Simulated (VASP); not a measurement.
# PS (C2/m) in VASP: a series of runs, part 2 of 2

VASP 6.6.1. The steps go on from the part before.

## 3. Single point, PBEsol (an element replaced by another)

INCAR

```
PREC     = Accurate       # precision mode
ENCUT    = 520            # plane-wave cutoff, eV
EDIFF    = 1E-6           # SCF threshold, eV
ISMEAR   = 0              # smearing method
SIGMA    = 0.1            # smearing width, eV
LREAL    = F              # projectors in reciprocal space
LASPH    = T              # aspherical terms in the spheres
NELM     = 100            # most SCF steps
ALGO     = Normal         # electronic algorithm
ISIF     = 2              # what is computed and relaxed
LWAVE    = F              # write WAVECAR
LCHARG   = T              # write CHGCAR
GGA      = PS             # functional
LELF     = T              # ELF
LVHAR    = T            
NBANDS   = 19             # bands
```

KPOINTS

```
Automatic mesh
0
Gamma
  12 12 6
```

POSCAR

```
PS
1.0
    2.4721414907     -2.4351588928      0.0000000000
    2.4721414907      2.4351588928      0.0000000000
   -1.4398892125      0.0000000000      9.4863680543
P S
2 2
Direct
    0.1891750000      0.1891750000      0.3427090000
    0.8108250000      0.8108250000      0.6572910000
    0.7336090000      0.7336090000      0.3855950000
    0.2663910000      0.2663910000      0.6144050000
```

Potentials or basis: VASP PAW PBE potentials, release 64 (P, S).

Run with:

```
cat potpaw_PBE.64/P/POTCAR potpaw_PBE.64/S/POTCAR > POTCAR
mpirun -np 1 vasp_std > vasp.out
```

OUTCAR:

```text
PREC = Accurate
   ENCUT = 520
   EDIFF = 1E-6
   ISMEAR = 0
   LREAL = F
   LASPH = T
   NELM = 100
   ISIF = 2
   GGA = PS

 ion  position               nearest neighbor table
   1  0.189  0.189  0.343-   3 2.35   3 2.47   3 2.47   4 2.58   3 2.66
   2  0.811  0.811  0.657-   4 2.35   4 2.47   4 2.47   3 2.58   4 2.66
   3  0.734  0.734  0.386-   1 2.35   1 2.47   1 2.47   2 2.58   1 2.66
   4  0.266  0.266  0.614-   2 2.35   2 2.47   2 2.47   1 2.58   2 2.66

  LATTYP: Found a base centered monoclinic cell.
 ALAT       =     4.9442829814
[... 722 lines left out ...]
     19       9.8144      0.00000

 [... further k-points ...]
[... 5 lines left out ...]
  --------------------------------------------------------------------------------------
  -------------------------------------------------------------------------------------
  Total       -3.6208730     -2.0758719     -0.0960140      0.0000000      0.0000000      1.0006229
  in kB      -50.7917622    -29.1192743     -1.3468360      0.0000000      0.0000000     14.0362281
  external PRESSURE =     -27.0859575 kB  Pullay stress =       0.0000000 kB

 VOLUME and BASIS-vectors are now :
 -----------------------------------------------------------------------------
  energy-cutoff  :      520.00
  volume of cell :      114.22
      direct lattice vectors                 reciprocal lattice vectors
     2.472141491 -2.435158893  0.000000000     0.202253796 -0.205325411  0.030699110
     2.472141491  2.435158893  0.000000000     0.202253796  0.205325411  0.030699110
    -1.439889213  0.000000000  9.486368054     0.000000000  0.000000000  0.105414421

 POSITION                                       TOTAL-FORCE (eV/Angst)
 -----------------------------------------------------------------------------------
      0.44187      0.00000      3.25106        -0.617251      0.000000      0.579794
      3.06252      0.00000      6.23530         0.617251      0.000000     -0.579794
      3.07196      0.00000      3.65790         0.387164      0.000000     -0.769132
      0.43244      0.00000      5.82847        -0.387164      0.000000      0.769132
 -----------------------------------------------------------------------------------
    total drift:                                0.000000      0.000000     -0.000000

  FREE ENERGIE OF THE ION-ELECTRON SYSTEM (eV)
  ---------------------------------------------------
  free  energy   TOTEN  =       -18.6819343321 eV

  energy  without entropy=      -18.6728085359  energy(sigma->0) =      -18.67737143
```

OSZICAR:

```text
N       E                     dE             d eps       ncg     rms          rms(c)
DAV:   1     0.109508749133E+03    0.10951E+03   -0.89123E+03  9196   0.952E+02
DAV:   2    -0.876576671156E+01   -0.11827E+03   -0.11430E+03 12642   0.169E+02
DAV:   3    -0.185378864903E+02   -0.97721E+01   -0.96619E+01 12323   0.523E+01
DAV:   4    -0.187372802557E+02   -0.19939E+00   -0.19903E+00 12631   0.831E+00
DAV:   5    -0.187418604169E+02   -0.45802E-02   -0.45796E-02 12624   0.121E+00    0.144E+01
DAV:   6    -0.186890858092E+02    0.52775E-01   -0.98263E-02 11314   0.157E+00    0.884E+00
DAV:   7    -0.186828289784E+02    0.62568E-02   -0.38886E-02 11724   0.104E+00    0.532E-01
DAV:   8    -0.186819760637E+02    0.85291E-03   -0.29509E-03 10773   0.298E-01    0.166E-01
DAV:   9    -0.186818971366E+02    0.78927E-04   -0.66977E-04 11533   0.132E-01    0.516E-02
DAV:  10    -0.186819129091E+02   -0.15772E-04   -0.71253E-05 11153   0.480E-02    0.235E-02
DAV:  11    -0.186819256690E+02   -0.12760E-04   -0.38973E-05  9988   0.315E-02    0.138E-02
DAV:  12    -0.186819315837E+02   -0.59147E-05   -0.71629E-06  9962   0.161E-02    0.774E-03
DAV:  13    -0.186819341977E+02   -0.26140E-05   -0.86993E-06  9415   0.189E-02    0.484E-03
DAV:  14    -0.186819343321E+02   -0.13437E-06   -0.42485E-07  8186   0.404E-03
   1 F= -.18681934E+02 E0= -.18677371E+02  d E =-.912580E-02
```

stdout:

```text
POSCAR found type information on POSCAR P S
 POSCAR found :  2 types and       4 ions
 scaLAPACK will be used
 -----------------------------------------------------------------------------
|                                                                             |
|                                                                             |
|     You enforced a specific xc type in the INCAR file but a different       |
|     I HOPE YOU KNOW WHAT YOU ARE DOING!                                     |
|                                                                             |
 -----------------------------------------------------------------------------

 LDA part: xc-table for (Slater+PW92), standard interpolation
 POSCAR, INCAR and KPOINTS ok, starting setup
 FFT: planning ... GRIDC
 FFT: planning ... GRID_SOFT
 FFT: planning ... GRID
 WAVECAR not read
 entering main loop
```

Run time: 4.2 min. Hardware: 1 thread of Intel Xeon Platinum 8488C (Sapphire Rapids), shared host; peak memory 0.53 GiB.

What came out:

```
Free energy            : -18.6819 eV
Pressure               : -2.7 GPa
Largest force          : 0.861 eV/Å
Band gap on the k mesh : zero (bands 11 and 12 overlap by 1.26 eV)
```

Forces in eV/Å, atoms in the order of the input:
```
P   -0.617  0.000  0.580
P    0.617  0.000 -0.580
S    0.387  0.000 -0.769
S   -0.387  0.000  0.769
```

Levels at points of the mesh, in eV from the Fermi level:
```tsv
k point	band 9	band 10	band 11	band 12	band 13	band 14
(0.00, 0.00, 0.00)	-4.00	-1.96	-0.71	1.60	2.02	3.01
(0.50, 0.00, 0.00)	-2.03	-1.63	-0.87	-0.33	0.33	0.46
(0.50, 0.50, 0.00)	-3.66	-3.64	0.92	0.95	2.27	2.32
(0.00, 0.00, 0.50)	-4.00	-2.03	-0.71	1.60	2.43	3.01
(0.50, 0.00, 0.50)	-2.04	-1.63	-0.87	-0.33	0.31	0.47
(0.50, 0.50, 0.50)	-3.66	-3.63	0.93	0.93	2.28	2.31
```

Caveat: the cell differs from its parent crystal (an element replaced by another); the PAW data sets were made with another functional, which shifts forces and pressure a little.
